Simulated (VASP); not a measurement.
# YSn3 (Pm-3m) in VASP: single point with r2SCAN

Aim: the single point of YSn3 with r2SCAN.

Everything below comes from runs of VASP 6.6.1. Logs are shortened: lines on timing, memory, paths and dates and some standing lists are left out, and cuts for length are marked.

**1. The cell of the first run**

The structure is cubic, space group Pm-3m (No. 221). Conventional cell: a = 4.628 Å, b = 4.628 Å, c = 4.628 Å, α = 90.00°, β = 90.00°, γ = 90.00°. Within 4.3 Å of Sn (site symmetry 4/mmm) lie 8 Sn at 3.27 Å and 4 Y at 3.27 Å. Y (site symmetry m-3m) has 12 Sn at 3.27 Å within 4.3 Å.

**2. Single point, r2SCAN**

POSCAR reads:

```
YSn3
1.0
    4.6276380000      0.0000000000      0.0000000000
    0.0000000000      4.6276380000      0.0000000000
    0.0000000000      0.0000000000      4.6276380000
Sn Y
3 1
Direct
    0.0000000000      0.5000000000      0.5000000000
    0.5000000000      0.0000000000      0.5000000000
    0.5000000000      0.5000000000      0.0000000000
    0.0000000000      0.0000000000      0.0000000000
```

INCAR.step1 reads:

```
ALGO = Normal
EDIFF = 1E-5
ENCUT = 550
GGA = PE
GGA_COMPAT = F
ISMEAR = 0
LASPH = T
LCHARG = F
LREAL = F
LWAVE = T
NBANDS = 34
NELM = 120
PREC = Accurate
SIGMA = 0.0428
```

INCAR.step2 reads:

```
ALGO = Normal
EDIFF = 1E-6
ENCUT = 550
GGA_COMPAT = F
ISIF = 2
ISMEAR = 0
ISTART = 1
LASPH = T
LCHARG = F
LMIXTAU = T
LREAL = F
LWAVE = F
METAGGA = R2SCAN
NBANDS = 34
NELM = 120
PREC = Accurate
SIGMA = 0.0428
```

KPOINTS reads:

```
k-points
0
Gamma
  6 6 6
```

Potentials or basis: VASP PAW PBE potentials, release 64 (Sn_d, Y_sv).

Run with:

```console
$ cat potpaw_PBE.64/Sn_d/POTCAR potpaw_PBE.64/Y_sv/POTCAR > POTCAR
$ cp INCAR.step1 INCAR
$ mpirun -np 1 vasp_std > vasp.out
$ cp INCAR.step2 INCAR
$ mpirun -np 1 vasp_std > vasp.out
```

OUTCAR:

```text
EDIFF = 1E-6
   ENCUT = 550
   ISIF = 2
   ISMEAR = 0
   ISTART = 1
   LASPH = T
   LREAL = F
   METAGGA = R2SCAN
   NELM = 120
   PREC = Accurate

 ion  position               nearest neighbor table
   1  0.000  0.500  0.500-   2 3.27   3 3.27   4 3.27   3 3.27   4 3.27   2 3.27   4 3.27   4 3.27
                             2 3.27   3 3.27   3 3.27   2 3.27
   2  0.500  0.000  0.500-   1 3.27   3 3.27   4 3.27   3 3.27   4 3.27   1 3.27   3 3.27   3 3.27
                             1 3.27   4 3.27   4 3.27   1 3.27
   3  0.500  0.500  0.000-   1 3.27   2 3.27   4 3.27   1 3.27   2 3.27   2 3.27   4 3.27   2 3.27
                             1 3.27   4 3.27   1 3.27   4 3.27
   4  0.000  0.000  0.000-   1 3.27   2 3.27   3 3.27   1 3.27   2 3.27   1 3.27   3 3.27   1 3.27
                             2 3.27   3 3.27   2 3.27   3 3.27

  LATTYP: Found a simple cubic cell.
 ALAT       =     4.6276380000

  Lattice vectors:

 A1 = (   4.6276380000,   0.0000000000,   0.0000000000)
 A2 = (   0.0000000000,   4.6276380000,   0.0000000000)
 A3 = (   0.0000000000,   0.0000000000,   4.6276380000)

Analysis of symmetry for initial positions (statically):
=====================================================================
 Subroutine PRICEL returns:
 Original cell was already a primitive cell.

 Routine SETGRP: Setting up the symmetry group for a
 simple cubic supercell.

 Subroutine GETGRP returns: Found 48 space group operations
 (whereof 48 operations were pure point group operations)
 out of a pool of 48 trial point group operations.

The static configuration has the point symmetry O_h .

Analysis of symmetry for dynamics (positions and initial velocities):
=====================================================================
 Subroutine PRICEL returns:
 Original cell was already a primitive cell.

 Routine SETGRP: Setting up the symmetry group for a
 simple cubic supercell.

 Subroutine GETGRP returns: Found 48 space group operations
 (whereof 48 operations were pure point group operations)
 out of a pool of 48 trial point group operations.

The dynamic configuration has the point symmetry O_h .

 Subroutine INISYM returns: Found 48 space group operations
 (whereof 48 operations are pure point group operations),
 and found     1 'primitive' translations

----------------------------------------------------------------------------------------

                                     Primitive cell

  volume of cell :      99.1010

  direct lattice vectors                    reciprocal lattice vectors
     4.627638000  0.000000000  0.000000000     0.216092961  0.000000000  0.000000000
     0.000000000  4.627638000  0.000000000     0.000000000  0.216092961  0.000000000
     0.000000000  0.000000000  4.627638000     0.000000000  0.000000000  0.216092961

  length of vectors
     4.627638000  4.627638000  4.627638000     0.216092961  0.216092961  0.216092961

  position of ions in fractional coordinates (direct lattice)
     0.000000000  0.500000000  0.500000000
     0.500000000  0.000000000  0.500000000
     0.500000000  0.500000000  0.000000000
     0.000000000  0.000000000  0.000000000

  ion indices of the primitive-cell ions
   primitive index   ion index
                 1           1
                 2           2
                 3           3
                 4           4

----------------------------------------------------------------------------------------

 KPOINTS: k-points

Automatic generation of k-mesh.
 Grid dimensions read from file:
 generate k-points for:    6    6    6

 Generating k-lattice:

  Cartesian coordinates                     Fractional coordinates (reciprocal lattice)
     0.036015494  0.000000000  0.000000000     0.166666667  0.000000000  0.000000000
     0.000000000  0.036015494  0.000000000     0.000000000  0.166666667  0.000000000
     0.000000000  0.000000000  0.036015494     0.000000000  0.000000000  0.166666667

  Length of vectors
     0.036015494  0.036015494  0.036015494

  Shift w.r.t. Gamma in fractional coordinates (k-lattice)
     0.000000000  0.000000000  0.000000000

 Subroutine IBZKPT returns following result:
 ===========================================

 Found     20 irreducible k-points:

 Following reciprocal coordinates:
            Coordinates               Weight
  0.000000  0.000000  0.000000      1.000000
  0.166667  0.000000  0.000000      6.000000
  0.333333  0.000000  0.000000      6.000000
  0.500000  0.000000  0.000000      3.000000
  0.166667  0.166667  0.000000     12.000000
  0.333333  0.166667  0.000000     24.000000
[... 12 lines left out ...]
  0.500000  0.500000  0.333333      6.000000
  0.500000  0.500000  0.500000      1.000000
   k-points           NKPTS =     20   k-points in BZ     NKDIM =     20   number of bands    NBANDS=     34
   number of dos      NEDOS =    301   number of ions     NIONS =      4
   total plane-waves  NPLWV =  46656
   dimension x,y,z NGX =    36 NGY =   36 NGZ =   36
   dimension x,y,z NGXF=    72 NGYF=   72 NGZF=   72
   ions per type =               3   1
   NGX,Y,Z   is equivalent  to a cutoff of  12.93, 12.93, 12.93 a.u.
   NGXF,Y,Z  is equivalent  to a cutoff of  25.87, 25.87, 25.87 a.u.
 SYSTEM =  unknown system
   PREC   = accura    normal or accurate (medium, high low for compatibility)
   ISTART =      1    job   : 0-new  1-cont  2-samecut
   ICHARG =      0    charge: 1-file 2-atom 10-const
   ISPIN  =      1    spin polarized calculation?
   LNONCOLLINEAR =      F non collinear calculations
   LSORBIT =      F    spin-orbit coupling
   LASPH  =      T    aspherical Exc in radial PAW
   ENCUT  =  550.0 eV  40.42 Ry    6.36 a.u.   8.85  8.85  8.85*2*pi/ulx,y,z
   NELM   =    120;   NELMIN=  2; NELMDL=  0     # of ELM steps
   EDIFF  = 0.1E-05   stopping-criterion for ELM
   LREAL  =      F    real-space projection
   EDIFFG = 0.1E-04   stopping-criterion for IOM
   NSW    =      0    number of steps for IOM
   IBRION =     -1    ionic relax: 0-MD 1-quasi-New 2-CG
   NFREE  =      0    steps in history (QN), initial steepest desc. (CG)
   ISIF   =      2    stress and relaxation
   ISYM   =      2    0-nonsym 1-usesym 2-fastsym
   POTIM  = 0.5000    time-step for ionic-motion
   TEBEG  =    0.0;   TEEND  =   0.0 temperature during run
   PSTRESS=    0.0 pullay stress
   NELECT =      53.0000    total number of electrons
   NUPDOWN=      -1.0000    fix difference up-down
   EMIN   =  10.00;   EMAX   =-10.00  energy-range for DOS
   EFERMI =   0.00;   METHOD = LEGACY
   ISMEAR =     0;   SIGMA  =   0.04  broadening in eV -4-tet -1-fermi 0-gaus
   EFERMI_NEDOS =   21; number of points for ismear=-14 and -15
   IALGO  =     38    algorithm
   IMIX   =      4    mixing-type and parameters
     AMIX     =   0.40;   BMIX     =  1.00
     AMIX_MAG =   1.60;   BMIX_MAG =  1.00
  volume/ion in A,a.u.               =      24.78       167.19
  Fermi-wavevector in a.u.,A,eV,Ry     =   1.328844  2.511151 24.025535  1.765827
  Thomas-Fermi vector in A             =   2.458051
   LORBIT       =      0    0 simple, 1 ext, 2 COOP (PROOUT), +10 PAW based schemes
   METAGGA = R2SCAN    functional components
   LHFCALC =     F    Hartree Fock is set to
   AEXX    =    0.0000 exact exchange contribution
   IVDW    =     0    specifies the selected vdW correction
   LEPSILON=     F    determine dielectric tensor
   LRPA    =     F    only Hartree local field effects (RPA)
 non-spin polarized calculation
 Gauss-broadening in eV      SIGMA  =   0.04
  energy-cutoff  :      550.00
  volume of cell :       99.10
 maximum number of plane-waves:      2945
 NGX is ok and might be reduce to    36
   NGX = 17   NGY = 17   NGZ = 17

 number of electron      52.9999986 magnetization

 Free energy of the ion-electron system (eV)
  ---------------------------------------------------
  ext. energy  EPLUGINS =         0.00000000
  ---------------------------------------------------
  free energy    TOTEN  =       -96.10260444 eV

  energy without entropy =      -96.10028201  energy(sigma->0) =      -96.10144322

 E-fermi :   8.4194     XC(G=0): -11.6374

 val. band max:        8.4028472473   @ k =   0.3333   0.3333   0.1667
 cond. band min:       8.5062598059   @ k =   0.1667   0.0000   0.0000
 fundamental gap:      0.1034125587
 Fermi energy:         8.4194072179

 k-point     1 :       0.0000    0.0000    0.0000
  band No.  band energies     occupation
      1     -36.4481      2.00000
      2     -15.8138      2.00000
      3     -15.8138      2.00000
      4     -15.8138      2.00000
      5     -13.9824      2.00000
      6     -13.9824      2.00000
[... 26 lines left out ...]
     33      10.7832      0.00000
     34      10.7832      0.00000

 k-point     2 :       0.1667    0.0000    0.0000
  band No.  band energies     occupation
      1     -36.4479      2.00000
      2     -15.8275      2.00000
      3     -15.8186      2.00000
      4     -15.8186      2.00000
      5     -13.9793      2.00000
      6     -13.9638      2.00000
[... 26 lines left out ...]
     33      11.6059      0.00000
     34      12.6530      0.00000

 k-point     3 :       0.3333    0.0000    0.0000
  band No.  band energies     occupation
      1     -36.4474      2.00000
      2     -15.8544      2.00000
      3     -15.8281      2.00000
      4     -15.8281      2.00000
      5     -13.9730      2.00000
      6     -13.9242      2.00000
[... 26 lines left out ...]
     33      11.5838      0.00000
     34      13.3497      0.00000

 k-point     4 :       0.5000    0.0000    0.0000
  band No.  band energies     occupation
      1     -36.4472      2.00000
      2     -15.8677      2.00000
      3     -15.8327      2.00000
      4     -15.8327      2.00000
      5     -13.9696      2.00000
      6     -13.8924      2.00000
[... 26 lines left out ...]
     33      11.1671      0.00000
     34      14.9865      0.00000

 k-point     5 :       0.1667    0.1667    0.0000
  band No.  band energies     occupation
      1     -36.4477      2.00000
      2     -15.8359      2.00000
      3     -15.8244      2.00000
      4     -15.8232      2.00000
      5     -13.9624      2.00000
      6     -13.9587      2.00000
[... 473 lines left out ...]
 k-point    18 :       0.5000    0.3333    0.3333
  band No.  band energies     occupation
      1     -36.4461      2.00000
      2     -15.8482      2.00000
      3     -15.8456      2.00000
      4     -15.8368      2.00000
      5     -13.9152      2.00000
      6     -13.8962      2.00000
[... 26 lines left out ...]
     33      12.8315      0.00000
     34      13.8428      0.00000

 k-point    19 :       0.5000    0.5000    0.3333
  band No.  band energies     occupation
      1     -36.4460      2.00000
      2     -15.8417      2.00000
      3     -15.8417      2.00000
      4     -15.8405      2.00000
      5     -13.9035      2.00000
      6     -13.9035      2.00000
[... 26 lines left out ...]
     33      13.4497      0.00000
     34      14.4365      0.00000

 k-point    20 :       0.5000    0.5000    0.5000
  band No.  band energies     occupation
      1     -36.4458      2.00000
      2     -15.8376      2.00000
      3     -15.8376      2.00000
      4     -15.8376      2.00000
      5     -13.9108      2.00000
      6     -13.9108      2.00000
[... 26 lines left out ...]
     33      14.7984      0.00000
     34      14.7987      0.00000

------------------------ aborting loop because EDIFF is reached ----------------------------------------

  FORCE on cell =-STRESS in cart. coord.  units (eV):
  Direction    XX          YY          ZZ          XY          YZ          ZX
  --------------------------------------------------------------------------------------
  -------------------------------------------------------------------------------------
  Total        2.0383936      2.0383936      2.0383936     -0.0000000     -0.0000000     -0.0000000
  in kB       32.9549368     32.9549368     32.9549368     -0.0000000     -0.0000000     -0.0000000
  external PRESSURE =      32.9549368 kB  Pullay stress =       0.0000000 kB

 VOLUME and BASIS-vectors are now :
 -----------------------------------------------------------------------------
  energy-cutoff  :      550.00
  volume of cell :       99.10
      direct lattice vectors                 reciprocal lattice vectors
     4.627638000  0.000000000  0.000000000     0.216092961  0.000000000  0.000000000
     0.000000000  4.627638000  0.000000000     0.000000000  0.216092961  0.000000000
     0.000000000  0.000000000  4.627638000     0.000000000  0.000000000  0.216092961

 POSITION                                       TOTAL-FORCE (eV/Angst)
 -----------------------------------------------------------------------------------
      0.00000      2.31382      2.31382         0.000000      0.000000      0.000000
      2.31382      0.00000      2.31382         0.000000      0.000000      0.000000
      2.31382      2.31382      0.00000         0.000000      0.000000      0.000000
      0.00000      0.00000      0.00000         0.000000      0.000000      0.000000
 -----------------------------------------------------------------------------------
    total drift:                                0.000000      0.000000      0.000000

  FREE ENERGIE OF THE ION-ELECTRON SYSTEM (eV)
  ---------------------------------------------------
  free  energy   TOTEN  =       -96.1026044412 eV

  energy  without entropy=      -96.1002820070  energy(sigma->0) =      -96.10144322
```

Run time: 10 min. Hardware: 1 thread of AMD EPYC 7R13, shared host; peak memory 0.23 GiB.

What came out:

```
Free energy            : -96.1026 eV
Pressure               : 3.3 GPa
Band gap on the k mesh : zero (an odd number of electrons rules out a gap without spin polarisation)
```

Caveat: the cell stands under pressure; the PAW data sets were made with another functional, which shifts forces and pressure a little; spin-orbit coupling is left out, which moves the levels of the heavy elements.

The gap in the log of VASP goes by the Fermi energy; the results here count the filled bands.